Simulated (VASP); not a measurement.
# LiPb (Pm-3m) in VASP: single point with LDA

Aim: the single point of LiPb with LDA.

Program: VASP 6.6.1. These are calculated values, not measurements. Logs are shortened: lines on timing, memory, paths and dates and some standing lists are left out, and cuts for length are marked.

## Step 1: The cell of the first run

Symmetry: Pm-3m, No. 221, cubic system. The conventional cell has a = 3.522 Å, b = 3.522 Å, c = 3.522 Å, α = 90.00°, β = 90.00°, γ = 90.00°. Within 4.0 Å of Li (site symmetry m-3m) lie 8 Pb at 3.05 Å and 6 Li at 3.52 Å. Within 4.0 Å of Pb (site symmetry m-3m) lie 8 Li at 3.05 Å and 6 Pb at 3.52 Å.

## Step 2: Single point, LDA

INCAR

```
PREC = Accurate ; ENCUT = 750
EDIFF = 1E-6 ; ISMEAR = 0
SIGMA = 0.15 ; LREAL = F
LASPH = T ; NELM = 120
ALGO = Normal ; ISIF = 2
LWAVE = F ; LCHARG = F
NBANDS = 16 ; GGA_COMPAT = F
```

KPOINTS

```
Automatic mesh
0
Gamma
  16 16 16
```

POSCAR

```
LiPb
1.0
    3.5220000000      0.0000000000      0.0000000000
    0.0000000000      3.5220000000      0.0000000000
    0.0000000000      0.0000000000      3.5220000000
Li Pb
1 1
Direct
    0.5000000000      0.5000000000      0.5000000000
    0.0000000000      0.0000000000      0.0000000000
```

Potentials or basis: VASP PAW LDA potentials, release 64 (Li_sv, Pb_d).

On the command line:

```
$ cat potpaw_LDA.64/Li_sv/POTCAR potpaw_LDA.64/Pb_d/POTCAR > POTCAR
$ mpirun -np 1 vasp_std > vasp.out
```

OUTCAR:

```text
PREC = Accurate
   ENCUT = 750
   EDIFF = 1E-6
   ISMEAR = 0
   LREAL = F
   LASPH = T
   NELM = 120
   ISIF = 2

 ion  position               nearest neighbor table
   1  0.500  0.500  0.500-   2 3.05   2 3.05   2 3.05   2 3.05   2 3.05   2 3.05   2 3.05   2 3.05

   2  0.000  0.000  0.000-   1 3.05   1 3.05   1 3.05   1 3.05   1 3.05   1 3.05   1 3.05   1 3.05

  LATTYP: Found a simple cubic cell.
 ALAT       =     3.5220000000

  Lattice vectors:

 A1 = (   3.5220000000,   0.0000000000,   0.0000000000)
 A2 = (   0.0000000000,   3.5220000000,   0.0000000000)
 A3 = (   0.0000000000,   0.0000000000,   3.5220000000)

Analysis of symmetry for initial positions (statically):
=====================================================================
 Subroutine PRICEL returns:
 Original cell was already a primitive cell.

 Routine SETGRP: Setting up the symmetry group for a
 simple cubic supercell.

 Subroutine GETGRP returns: Found 48 space group operations
 (whereof 48 operations were pure point group operations)
 out of a pool of 48 trial point group operations.

The static configuration has the point symmetry O_h .

Analysis of symmetry for dynamics (positions and initial velocities):
=====================================================================
 Subroutine PRICEL returns:
 Original cell was already a primitive cell.

 Routine SETGRP: Setting up the symmetry group for a
 simple cubic supercell.

 Subroutine GETGRP returns: Found 48 space group operations
 (whereof 48 operations were pure point group operations)
 out of a pool of 48 trial point group operations.

The dynamic configuration has the point symmetry O_h .

 Subroutine INISYM returns: Found 48 space group operations
 (whereof 48 operations are pure point group operations),
 and found     1 'primitive' translations

----------------------------------------------------------------------------------------

                                     Primitive cell

  volume of cell :      43.6886

  direct lattice vectors                    reciprocal lattice vectors
     3.522000000  0.000000000  0.000000000     0.283929585  0.000000000  0.000000000
     0.000000000  3.522000000  0.000000000     0.000000000  0.283929585  0.000000000
     0.000000000  0.000000000  3.522000000     0.000000000  0.000000000  0.283929585

  length of vectors
     3.522000000  3.522000000  3.522000000     0.283929585  0.283929585  0.283929585

  position of ions in fractional coordinates (direct lattice)
     0.500000000  0.500000000  0.500000000
     0.000000000  0.000000000  0.000000000

  ion indices of the primitive-cell ions
   primitive index   ion index
                 1           1
                 2           2

----------------------------------------------------------------------------------------

 KPOINTS: Automatic mesh

Automatic generation of k-mesh.
 Grid dimensions read from file:
 generate k-points for:   16   16   16

 Generating k-lattice:

  Cartesian coordinates                     Fractional coordinates (reciprocal lattice)
     0.017745599  0.000000000  0.000000000     0.062500000  0.000000000  0.000000000
     0.000000000  0.017745599  0.000000000     0.000000000  0.062500000  0.000000000
     0.000000000  0.000000000  0.017745599     0.000000000  0.000000000  0.062500000

  Length of vectors
     0.017745599  0.017745599  0.017745599

  Shift w.r.t. Gamma in fractional coordinates (k-lattice)
     0.000000000  0.000000000  0.000000000

 Subroutine IBZKPT returns following result:
 ===========================================

 Found    165 irreducible k-points:

 Following reciprocal coordinates:
            Coordinates               Weight
  0.000000  0.000000  0.000000      1.000000
  0.062500  0.000000  0.000000      6.000000
  0.125000  0.000000  0.000000      6.000000
  0.187500  0.000000  0.000000      6.000000
  0.250000  0.000000  0.000000      6.000000
  0.312500  0.000000  0.000000      6.000000
[... 16 lines left out ...]
  0.437500  0.125000  0.000000     24.000000
  0.500000  0.125000  0.000000     12.000000
 [... further k-points ...]
   k-points           NKPTS =    165   k-points in BZ     NKDIM =    165   number of bands    NBANDS=     16
   number of dos      NEDOS =    301   number of ions     NIONS =      2
   total plane-waves  NPLWV =  32768
   dimension x,y,z NGX =    32 NGY =   32 NGZ =   32
   dimension x,y,z NGXF=    64 NGYF=   64 NGZF=   64
   ions per type =               1   1
   NGX,Y,Z   is equivalent  to a cutoff of  15.10, 15.10, 15.10 a.u.
   NGXF,Y,Z  is equivalent  to a cutoff of  30.21, 30.21, 30.21 a.u.
 SYSTEM =  unknown system
   PREC   = accura    normal or accurate (medium, high low for compatibility)
   ISTART =      0    job   : 0-new  1-cont  2-samecut
   ICHARG =      2    charge: 1-file 2-atom 10-const
   ISPIN  =      1    spin polarized calculation?
   LNONCOLLINEAR =      F non collinear calculations
   LSORBIT =      F    spin-orbit coupling
   LASPH  =      T    aspherical Exc in radial PAW
   ENCUT  =  750.0 eV  55.12 Ry    7.42 a.u.   7.86  7.86  7.86*2*pi/ulx,y,z
   NELM   =    120;   NELMIN=  2; NELMDL= -5     # of ELM steps
   EDIFF  = 0.1E-05   stopping-criterion for ELM
   LREAL  =      F    real-space projection
[... 7 lines left out ...]
   TEBEG  =    0.0;   TEEND  =   0.0 temperature during run
   PSTRESS=    0.0 pullay stress
   NELECT =      17.0000    total number of electrons
   NUPDOWN=      -1.0000    fix difference up-down
   EMIN   =  10.00;   EMAX   =-10.00  energy-range for DOS
   EFERMI =   0.00;   METHOD = LEGACY
   ISMEAR =     0;   SIGMA  =   0.15  broadening in eV -4-tet -1-fermi 0-gaus
   EFERMI_NEDOS =   21; number of points for ismear=-14 and -15
   IALGO  =     38    algorithm
   IMIX   =      4    mixing-type and parameters
     AMIX     =   0.40;   BMIX     =  1.00
     AMIX_MAG =   1.60;   BMIX_MAG =  1.00
  volume/ion in A,a.u.               =      21.84       147.41
  Fermi-wavevector in a.u.,A,eV,Ry     =   1.195185  2.258572 19.435475  1.428467
  Thomas-Fermi vector in A             =   2.331157
   LORBIT       =      0    0 simple, 1 ext, 2 COOP (PROOUT), +10 PAW based schemes
   GGA     = CA    functional components
   LHFCALC =     F    Hartree Fock is set to
   AEXX    =    0.0000 exact exchange contribution
   IVDW    =     0    specifies the selected vdW correction
   LEPSILON=     F    determine dielectric tensor
   LRPA    =     F    only Hartree local field effects (RPA)
 non-spin polarized calculation
 Gauss-broadening in eV      SIGMA  =   0.15
  energy-cutoff  :      750.00
  volume of cell :       43.69
 maximum number of plane-waves:      2064
 NGX is ok and might be reduce to    32
   NGX = 15   NGY = 15   NGZ = 15

 number of electron      16.9999996 magnetization

 Free energy of the ion-electron system (eV)
  ---------------------------------------------------
  ext. energy  EPLUGINS =         0.00000000
  ---------------------------------------------------
  free energy    TOTEN  =        -6.94619808 eV

  energy without entropy =       -6.93761537  energy(sigma->0) =       -6.94190672

 E-fermi :   5.4669     XC(G=0):  -9.7512

 val. band max:        5.4414474279   @ k =   0.1875   0.1250   0.1250
 cond. band min:       5.4725829673   @ k =   0.4375   0.2500   0.0625
 fundamental gap:      0.0311355394
 Fermi energy:         5.4668630885

 k-point     1 :       0.0000    0.0000    0.0000
  band No.  band energies     occupation
      1     -40.2077      2.00000
      2     -11.3738      2.00000
      3     -11.3738      2.00000
      4     -11.1155      2.00000
      5     -11.1155      2.00000
      6     -11.1155      2.00000
[... 8 lines left out ...]
     15      18.2067      0.00000
     16      18.2067      0.00000

 k-point     2 :       0.0625    0.0000    0.0000
  band No.  band energies     occupation
      1     -40.2076      2.00000
      2     -11.3732      2.00000
      3     -11.3650      2.00000
      4     -11.1187      2.00000
      5     -11.1187      2.00000
      6     -11.1153      2.00000
[... 8 lines left out ...]
     15      17.9831      0.00000
     16      18.0437      0.00000

 k-point     3 :       0.1250    0.0000    0.0000
  band No.  band energies     occupation
      1     -40.2075      2.00000
      2     -11.3715      2.00000
      3     -11.3402      2.00000
      4     -11.1276      2.00000
      5     -11.1276      2.00000
      6     -11.1145      2.00000
[... 8 lines left out ...]
     15      17.3462      0.00000
     16      17.6410      0.00000

 k-point     4 :       0.1875    0.0000    0.0000
  band No.  band energies     occupation
      1     -40.2072      2.00000
      2     -11.3691      2.00000
      3     -11.3031      2.00000
      4     -11.1409      2.00000
      5     -11.1409      2.00000
      6     -11.1133      2.00000
[... 8 lines left out ...]
     15      16.4594      0.00000
     16      17.2013      0.00000

 k-point     5 :       0.2500    0.0000    0.0000
  band No.  band energies     occupation
      1     -40.2069      2.00000
      2     -11.3661      2.00000
      3     -11.2597      2.00000
      4     -11.1565      2.00000
      5     -11.1565      2.00000
      6     -11.1120      2.00000
[... 8 lines left out ...]
     15      15.9553      0.00000
     16      17.4437      0.00000

 k-point     6 :       0.3125    0.0000    0.0000
  band No.  band energies     occupation
      1     -40.2067      2.00000
      2     -11.3632      2.00000
      3     -11.2165      2.00000
      4     -11.1720      2.00000
      5     -11.1720      2.00000
      6     -11.1106      2.00000
[... 8 lines left out ...]
     15      15.7544      0.00000
     16      16.6182      0.00000

 k-point     7 :       0.3750    0.0000    0.0000
  band No.  band energies     occupation
      1     -40.2064      2.00000
      2     -11.3607      2.00000
      3     -11.1851      2.00000
      4     -11.1851      2.00000
      5     -11.1802      2.00000
      6     -11.1094      2.00000
[... 8 lines left out ...]
     15      15.4234      0.00000
     16      15.8726      0.00000

 k-point     8 :       0.4375    0.0000    0.0000
  band No.  band energies     occupation
      1     -40.2063      2.00000
      2     -11.3590      2.00000
      3     -11.1938      2.00000
      4     -11.1938      2.00000
      5     -11.1560      2.00000
      6     -11.1086      2.00000
[... 8 lines left out ...]
     15      15.1937      0.00000
     16      15.2711      0.00000

 k-point     9 :       0.5000    0.0000    0.0000
  band No.  band energies     occupation
      1     -40.2062      2.00000
      2     -11.3585      2.00000
      3     -11.1969      2.00000
      4     -11.1969      2.00000
      5     -11.1476      2.00000
      6     -11.1084      2.00000
[... 8 lines left out ...]
     15      14.9910      0.00000
     16      15.1132      0.00000
[... 172 lines left out ...]
 k-point    19 :       0.1875    0.1250    0.0000
  band No.  band energies     occupation
      1     -40.2070      2.00000
      2     -11.3473      2.00000
      3     -11.2881      2.00000
      4     -11.1540      2.00000
      5     -11.1397      2.00000
      6     -11.1251      2.00000
[... 8 lines left out ...]
     15      16.2845      0.00000
     16      17.0402      0.00000

 k-point    20 :       0.2500    0.1250    0.0000
  band No.  band energies     occupation
      1     -40.2067      2.00000
      2     -11.3430      2.00000
      3     -11.2454      2.00000
      4     -11.1703      2.00000
      5     -11.1551      2.00000
      6     -11.1237      2.00000
[... 8 lines left out ...]
     15      16.2528      0.00000
     16      17.1969      0.00000

 k-point    21 :       0.3125    0.1250    0.0000
  band No.  band energies     occupation
      1     -40.2065      2.00000
      2     -11.3396      2.00000
      3     -11.2022      2.00000
      4     -11.1865      2.00000
      5     -11.1705      2.00000
      6     -11.1222      2.00000
[... 8 lines left out ...]
     15      15.9275      0.00000
     16      18.0590      0.00000

 k-point    22 :       0.3750    0.1250    0.0000
  band No.  band energies     occupation
      1     -40.2062      2.00000
      2     -11.3368      2.00000
      3     -11.2003      2.00000
      4     -11.1835      2.00000
      5     -11.1654      2.00000
      6     -11.1209      2.00000
[... 8 lines left out ...]
     15      15.6630      0.00000
     16      17.3579      0.00000

 k-point    23 :       0.4375    0.1250    0.0000
  band No.  band energies     occupation
      1     -40.2061      2.00000
      2     -11.3351      2.00000
      3     -11.2094      2.00000
      4     -11.1922      2.00000
      5     -11.1409      2.00000
      6     -11.1201      2.00000
[... 8 lines left out ...]
     15      15.7327      0.00000
     16      16.7054      0.00000

 k-point    24 :       0.5000    0.1250    0.0000
  band No.  band energies     occupation
      1     -40.2060      2.00000
      2     -11.3345      2.00000
      3     -11.2126      2.00000
      4     -11.1952      2.00000
      5     -11.1323      2.00000
      6     -11.1198      2.00000
[... 8 lines left out ...]
     15      16.0516      0.00000
     16      16.2191      0.00000

 [... further k-points ...]

------------------------ aborting loop because EDIFF is reached ----------------------------------------

  FORCE on cell =-STRESS in cart. coord.  units (eV):
  Direction    XX          YY          ZZ          XY          YZ          ZX
  --------------------------------------------------------------------------------------
  -------------------------------------------------------------------------------------
  Total       -0.4969705     -0.4969705     -0.4969705      0.0000000      0.0000000     -0.0000000
  in kB      -18.2252340    -18.2252340    -18.2252340      0.0000000      0.0000000     -0.0000000
  external PRESSURE =     -18.2252340 kB  Pullay stress =       0.0000000 kB

 VOLUME and BASIS-vectors are now :
 -----------------------------------------------------------------------------
  energy-cutoff  :      750.00
  volume of cell :       43.69
      direct lattice vectors                 reciprocal lattice vectors
     3.522000000  0.000000000  0.000000000     0.283929585  0.000000000  0.000000000
     0.000000000  3.522000000  0.000000000     0.000000000  0.283929585  0.000000000
     0.000000000  0.000000000  3.522000000     0.000000000  0.000000000  0.283929585

 POSITION                                       TOTAL-FORCE (eV/Angst)
 -----------------------------------------------------------------------------------
      1.76100      1.76100      1.76100         0.000000      0.000000      0.000000
      0.00000      0.00000      0.00000         0.000000      0.000000      0.000000
 -----------------------------------------------------------------------------------
    total drift:                                0.000000      0.000000     -0.000000

  FREE ENERGIE OF THE ION-ELECTRON SYSTEM (eV)
  ---------------------------------------------------
  free  energy   TOTEN  =        -6.9461980752 eV

  energy  without entropy=       -6.9376153697  energy(sigma->0) =       -6.94190672
```

It took 53 s on 1 thread of Intel Xeon (Emerald Rapids), shared host; peak memory 0.3 GiB.

Results:

```
Free energy            : -6.9462 eV
Pressure               : -1.8 GPa
Band gap on the k mesh : zero (an odd number of electrons rules out a gap without spin polarisation)
```

Levels at points of the mesh, in eV from the Fermi level:
```
           k point  band 7  band 8  band 9  band 10  band 11  band 12
(0.00, 0.00, 0.00)  -10.56    2.26    2.26     2.26     5.63     6.59
(0.50, 0.00, 0.00)   -9.03   -3.98    4.63     4.63     6.04     7.31
(0.50, 0.50, 0.00)   -7.32   -2.79   -2.79     2.37     6.49     8.35
(0.50, 0.50, 0.50)   -5.73   -0.60   -0.60    -0.60     2.55     2.55
```

Caveat: spin-orbit coupling is left out, which moves the levels of the heavy elements.

The gap in the log of VASP goes by the Fermi energy; the results here count the filled bands.